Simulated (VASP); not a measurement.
# BaAs: a set of VASP runs, part 2 of 2

Several runs on BaAs, each with its own level, job or cell. The cell is invented: other elements were put on sites of a known structure type. It may not be a known or stable phase.

VASP 6.6.1, plane waves and PAW; the level of theory is named at each step.

Still holding for the runs below: This run has no spin polarisation. Its electron count is odd, so without a moment it is a metal by construction. The k-mesh is coarse for a metal.

So far, pressure (GPa): step 2 (rough relaxation of the start cell) 0.00117; step 3 (reference run) -0.191.

### 4. Full relaxation (r2SCAN + D3(BJ), cell expanded, through ASE)

This step: r2SCAN with D3(BJ); plane waves and PAW (Ba_sv, As); invented cell (VASP 6.6.1).

Properties are meant for the cell that this level of theory prefers, so cell and atoms are relaxed first (ISIF = 3) until forces and stress are small; EDIFFG sets the threshold. r2SCAN adds the kinetic-energy density, costs more than a GGA and is run with LASPH. A dispersion term adds the long-range attraction that semilocal functionals lack. D3 with Becke-Johnson damping keeps a finite attraction at short range.

File run.py:

```python
import numpy as np
from ase.calculators.vasp import Vasp
from ase import Atoms

atoms = Atoms(['Ba', 'As'],
              cell=[[4.35990766, 0.0, 0.0], [-0.0, 4.35990766, 0.0], [-0.0, 0.0, 4.35990766]],
              scaled_positions=[[0.0, 0.0, 0.0], [0.5, 0.5, 0.5]],
              pbc=True)

calc = Vasp(
    xc='r2scan',
    pp='PBE',
    prec='Accurate',
    encut=400,
    ediff=1e-06,
    nelm=100,
    ismear=0,
    sigma=0.01,
    lreal=False,
    algo='Normal',
    ivdw=12,
    vdw_s6=1.0,
    vdw_s8=0.78981345,
    vdw_a1=0.49484001,
    vdw_a2=5.73083694,
    lasph=True,
    nbands=13,
    lorbit=11,
    lwave=False,
    lcharg=False,
    ibrion=2,
    nsw=60,
    isif=3,
    ediffg=-0.01,
    pp_version='64',
    setups={'Ba': '_sv', 'As': ''},
    kpts=(5, 5, 5),
    gamma=True,
    txt='vasp.out',
)
atoms.calc = calc

print("energy (eV):", round(atoms.get_potential_energy(), 6))
print("Fermi level (eV):", round(calc.get_fermi_level(), 4))
print("forces (eV/A):")
print(np.round(atoms.get_forces(), 4))
print("stress (GPa, Voigt, tension positive):", np.round(atoms.get_stress() * 160.21766, 3))
print("cell (A, degrees):", np.round(atoms.cell.cellpar(), 4))
print("volume (A^3):", round(atoms.get_volume(), 4))
print("positions:")
print(np.round(atoms.get_scaled_positions(), 5))
```

The projector-augmented-wave data sets are Ba_sv and As (PBE family, release 64).

Run with:

```sh
> export ASE_VASP_COMMAND="mpirun -np 1 vasp_std"
> python run.py
```

The log of the run:

```text
energy (eV): -43.424217
Fermi level (eV): 2.9194
forces (eV/A):
[[-0.  0.  0.]
 [ 0.  0.  0.]]
stress (GPa, Voigt, tension positive): [ 0.035  0.035  0.035 -0.    -0.    -0.   ]
cell (A, degrees): [ 4.0078  4.0078  4.0078 90.     90.     90.    ]
volume (A^3): 64.3728
positions:
[[0.  0.  0. ]
 [0.5 0.5 0.5]]
```

Wall time 2.4 min (1 MPI rank of AMD EPYC 7R43, shared host); peak memory 0.14 GiB.

ASE turned this into the INCAR:

```
ENCUT = 400.000000
SIGMA = 0.010000
VDW_S6 = 1.000000
VDW_S8 = 0.789813
VDW_A1 = 0.494840
VDW_A2 = 5.730837
EDIFF = 1.00e-06
EDIFFG = -1.00e-02
ALGO = Normal
METAGGA = R2SCAN
PREC = Accurate
IBRION = 2
ISIF = 3
ISMEAR = 0
LORBIT = 11
NBANDS = 13
NELM = 100
NSW = 60
IVDW = 12
LASPH = .TRUE.
LCHARG = .FALSE.
LWAVE = .FALSE.
LREAL = .FALSE.
```

The KPOINTS that ASE wrote:

```
KPOINTS created by Atomic Simulation Environment
0
Gamma
5 5 5
0 0 0
```

vasp.out:

```text
[banner, memory and clock lines left out]
running    1 mpi-ranks, on    1 nodes
 distrk:  each k-point on    1 cores,    1 groups
 distr:  one band on    1 cores,    1 groups

 POSCAR found type information on POSCAR BaAs
 POSCAR found :  2 types and       2 ions
|                                                                             |
|               ----> ADVICE to this user running VASP <----                  |
|                                                                             |
|     You enforced a specific xc type in the INCAR file but a different       |
|     [... a line on the potential file left out ...]
|     I HOPE YOU KNOW WHAT YOU ARE DOING!                                     |
|                                                                             |

 LDA part: xc-table for (None), standard interpolation
 POSCAR, INCAR and KPOINTS ok, starting setup
 FFT: planning ... GRIDC
 FFT: planning ... GRID_SOFT
 FFT: planning ... GRID
 WAVECAR not read
 entering main loop
       N       E                     dE             d eps       ncg     rms          rms(c)
DAV:   1     0.303492755089E+02    0.30349E+02   -0.52152E+03   260   0.776E+02
DAV:   2    -0.420864569287E+02   -0.72436E+02   -0.68933E+02   328   0.151E+02
DAV:   3    -0.460273007535E+02   -0.39408E+01   -0.39018E+01   361   0.378E+01
DAV:   4    -0.461002246932E+02   -0.72924E-01   -0.72882E-01   324   0.497E+00
DAV:   5    -0.461016092125E+02   -0.13845E-02   -0.13845E-02   382   0.521E-01    0.260E+00
DAV:   6    -0.427564730093E+02    0.33451E+01   -0.11169E+00   355   0.625E+00    0.193E+00
DAV:   7    -0.427476258806E+02    0.88471E-02   -0.40191E-01   331   0.364E+00    0.551E-01
DAV:   8    -0.427337231303E+02    0.13903E-01   -0.54664E-02   321   0.135E+00    0.395E-01
DAV:   9    -0.427379600711E+02   -0.42369E-02   -0.65229E-03   305   0.521E-01    0.125E-01
DAV:  10    -0.427375269740E+02    0.43310E-03   -0.23182E-03   331   0.268E-01    0.468E-02
DAV:  11    -0.427376599907E+02   -0.13302E-03   -0.33119E-04   310   0.128E-01    0.873E-03
DAV:  12    -0.427376651570E+02   -0.51663E-05   -0.14791E-05   399   0.220E-02    0.499E-03
DAV:  13    -0.427376651612E+02   -0.42299E-08   -0.29879E-06   333   0.103E-02
   1 F= -.42982178E+02 E0= -.42982110E+02  d E =-.429822E+02
 curvature:   0.00 expect dE= 0.000E+00 dE for cont linesearch  0.000E+00
 trial: gam= 0.00000 g(F)=  0.000E+00 g(S)=  0.720E+00 ort = 0.000E+00 (trialstep = 0.100E+01)
 search vector abs. value=  0.720E+00
 bond charge predicted
       N       E                     dE             d eps       ncg     rms          rms(c)
DAV:   1    -0.463558503763E+02   -0.36182E+01   -0.10287E+02   260   0.718E+01    0.914E+00
DAV:   2    -0.437283154890E+02    0.26275E+01   -0.34443E+00   290   0.155E+01    0.418E+00
DAV:   3    -0.430718224883E+02    0.65649E+00   -0.26404E+00   370   0.104E+01    0.114E+00
DAV:   4    -0.430963776154E+02   -0.24555E-01   -0.33193E-02   305   0.152E+00    0.776E-01
DAV:   5    -0.431083662013E+02   -0.11989E-01   -0.19717E-02   397   0.806E-01    0.122E-01
DAV:   6    -0.431082830049E+02    0.83196E-04   -0.59129E-04   310   0.188E-01    0.670E-02
DAV:   7    -0.431082489955E+02    0.34009E-04   -0.62002E-05   329   0.496E-02    0.877E-03
DAV:   8    -0.431082520403E+02   -0.30448E-05   -0.36486E-06   310   0.169E-02    0.267E-03
DAV:   9    -0.431082504606E+02    0.15797E-05   -0.12414E-06   235   0.697E-03    0.132E-03
DAV:  10    -0.431082497525E+02    0.70811E-06   -0.14097E-07   170   0.286E-03
   2 F= -.43422146E+02 E0= -.43422078E+02  d E =-.439968E+00
 trial-energy change:   -0.439968  1 .order   -0.390124   -0.720191   -0.060057
 step:   1.0614(harm=  1.0910)  dis= 0.00000  next Energy=   -43.424003 (dE=-0.442E+00)
 bond charge predicted
       N       E                     dE             d eps       ncg     rms          rms(c)
DAV:   1    -0.431147888703E+02   -0.65384E-02   -0.38567E-01   270   0.445E+00    0.533E-01
DAV:   2    -0.431077855357E+02    0.70033E-02   -0.16529E-02   305   0.108E+00    0.261E-01
DAV:   3    -0.431051240527E+02    0.26615E-02   -0.10465E-02   385   0.684E-01    0.700E-02
DAV:   4    -0.431052104893E+02   -0.86437E-04   -0.14235E-04   300   0.108E-01    0.519E-02
DAV:   5    -0.431052940407E+02   -0.83551E-04   -0.58963E-05   375   0.493E-02    0.123E-02
DAV:   6    -0.431052992346E+02   -0.51939E-05   -0.39047E-06   303   0.131E-02    0.472E-03
DAV:   7    -0.431052970583E+02    0.21763E-05   -0.10611E-06   227   0.627E-03    0.274E-03
DAV:   8    -0.431052983401E+02   -0.12818E-05   -0.13954E-07   135   0.328E-03    0.342E-04
DAV:   9    -0.431052982972E+02    0.42973E-07   -0.29027E-08   145   0.112E-03
   3 F= -.43424285E+02 E0= -.43424217E+02  d E =-.442107E+00
 curvature:  -0.49 expect dE=-0.708E-05 dE for cont linesearch -0.708E-05
 trial: gam=-0.00447 g(F)=  0.124E-69 g(S)=  0.145E-04 ort = 0.323E-02 (trialstep = 0.101E+01)
 search vector abs. value=  0.392E-09
 reached required accuracy - stopping structural energy minimisation
```

Parts of OUTCAR (step 4):

```text
  LATTYP: Found a simple cubic cell.
 ALAT       =     4.3599076600

The static configuration has the point symmetry O_h .

 Found     10 irreducible k-points:

   ENCUT  =  400.0 eV  29.40 Ry    5.42 a.u.   7.11  7.11  7.11*2*pi/ulx,y,z

   NELECT =      15.0000    total number of electrons

 Edisp (eV)   -0.31390

 E-fermi :   2.9194

 k-point     1 :       0.0000    0.0000    0.0000
  band No.  band energies     occupation
      1     -25.7321      2.00000
      2     -10.2635      2.00000
      3     -10.2635      2.00000
      4     -10.2635      2.00000
      5      -7.5372      2.00000
      6       3.3862      0.00000
      7       3.3862      0.00000
      8       3.3862      0.00000
      9       4.0103      0.00000
     10       4.0103      0.00000
    ...

 k-point     2 :       0.2000    0.0000    0.0000
  band No.  band energies     occupation
    ...
      2     -10.6413      2.00000
      3     -10.2334      2.00000
      4     -10.2334      2.00000
      5      -7.1341      2.00000
      6       1.6241      2.00000
      7       3.1100      0.00000
      8       3.1100      0.00000
      9       4.2800      0.00000
     10       5.5109      0.00000
     11       8.3298      0.00000
    ...

 Edisp (eV)   -0.31899

  Total      -0.01416    -0.01416    -0.01416     0.00000     0.00000     0.00000
  in kB      -0.35232    -0.35232    -0.35232     0.00000     0.00000     0.00000
  external pressure =       -0.35 kB  Pullay stress =        0.00 kB

  energy-cutoff  :      400.00
  volume of cell :       64.37
      direct lattice vectors                 reciprocal lattice vectors
     4.007752089 -0.000000000 -0.000000000     0.249516432  0.000000000 -0.000000000
     0.000000000  4.007752089  0.000000000     0.000000000  0.249516432 -0.000000000
     0.000000000  0.000000000  4.007752089     0.000000000  0.000000000  0.249516432

 POSITION                                       TOTAL-FORCE (eV/Angst)
 -----------------------------------------------------------------------------------
      0.00000      0.00000      0.00000        -0.000000      0.000000      0.000000
      2.00388      2.00388      2.00388         0.000000      0.000000      0.000000
 -----------------------------------------------------------------------------------
    total drift:                                0.000000      0.000000      0.000000

  FREE ENERGIE OF THE ION-ELECTRON SYSTEM (eV)
  ---------------------------------------------------
  free  energy   TOTEN  =       -43.4242850065 eV

  energy  without entropy=      -43.4241489093  energy(sigma->0) =      -43.42421696

 total charge
# of ion       s       p       d       tot
------------------------------------------
    1        2.028   5.616   0.288   7.932
    2        1.245   1.501   0.006   2.753
--------------------------------------------------
tot          3.273   7.117   0.294  10.685

[... 4 parts as in an earlier step ...]

[... 7 further parts left out ...]
```

The PAW data sets were made with PBE, which is usual practice but a small mismatch for other functionals. After so large a change of volume the plane waves of the start cell no longer fit, so the final stress carries a basis-set error.

Step by step:

```tsv
step	energy less that of the first step (eV)	largest force (eV/Å)	pressure (GPa)	volume (Å³)
1	0.0000	0.0000	-6.10	82.88
2	-0.4400	0.0000	-0.64	65.36
3	-0.4421	0.0000	-0.04	64.37
```

```tsv
conventional cell, symmetrised	before	after	change
a (Å)	4.360	4.008	-8.1 %
b (Å)	4.360	4.008	-8.1 %
c (Å)	4.360	4.008	-8.1 %
volume (Å³/atom)	41.44	32.19	-22.3 %
```

Final coordinates:

```xyz
2
Lattice="4.0078 0.0000 0.0000 0.0000 4.0078 0.0000 0.0000 0.0000 4.0078" Properties=species:S:1:pos:R:3 pbc="T T T"
Ba    0.0000    0.0000    0.0000
As    2.0039    2.0039    2.0039
```

This step gave:

```
irreducible k-points            : 10
free energy (TOTEN)             : -43.42 eV
energy at zero smearing         : -43.42 eV
Fermi energy                    : 2.919 eV
pressure                        : -0.03523 GPa
SCF cycles over all ionic steps : 32
```

It ends with forces that vanish by symmetry and a pressure of -0.04 GPa.

### 5. What came out

```yaml
pressure_pbe_6x6x6_mesh: -0.191 GPa
relaxed_volume_r2scan_d3_bj_5x5x5_mesh_cell_expanded: 32.19 Å³/atom
relaxed_conventional_cell_a_b_c_r2scan_d3_bj_5x5x5_mesh_cell_expanded: 4.008, 4.008, 4.008 Å
space_group_after_relaxing_within_0p02_a_held_by_the_run_r2scan_d3_bj_5x5x5_mesh_cell_expanded: Pm-3m (No. 221)
```

**Reading.** Total energies from different functionals or data sets have different zeros and can't be compared. Rough relaxation of the start cell: The cell grew by 1.7 % in volume. Full relaxation (r2SCAN + D3(BJ), cell expanded, through ASE): The cell shrank by 22.3 % in volume. Spin-orbit coupling is left out, and with elements this heavy it would split and shift bands near the Fermi level. The k-sampling is coarse for a metal, so the Fermi level, pressures and the shape of the cell carry errors. With an odd electron count and no spin the cell is a metal by construction. No search among competing phases was made. All values are for a static lattice at zero temperature.

[Lines on the potential files, build, host, timing and source positions are cut from VASP's logs without a mark.]

[Logs are printed without paths, hosts, clocks, repeated set-up lines and the standing remarks that a program may print on its own settings, such as how far it seeks lower states.]

[Hosts, paths, dates, database ids (printed as entryN), source tags and the programs' standing remarks are cut or masked in the printed files.]

[A measured line is paired with the nearest computed mode of its activity, which favours agreement.]

[In band tables of VASP the shares of atoms and orbitals are scaled to a sum of 1 inside the atoms' spheres.]
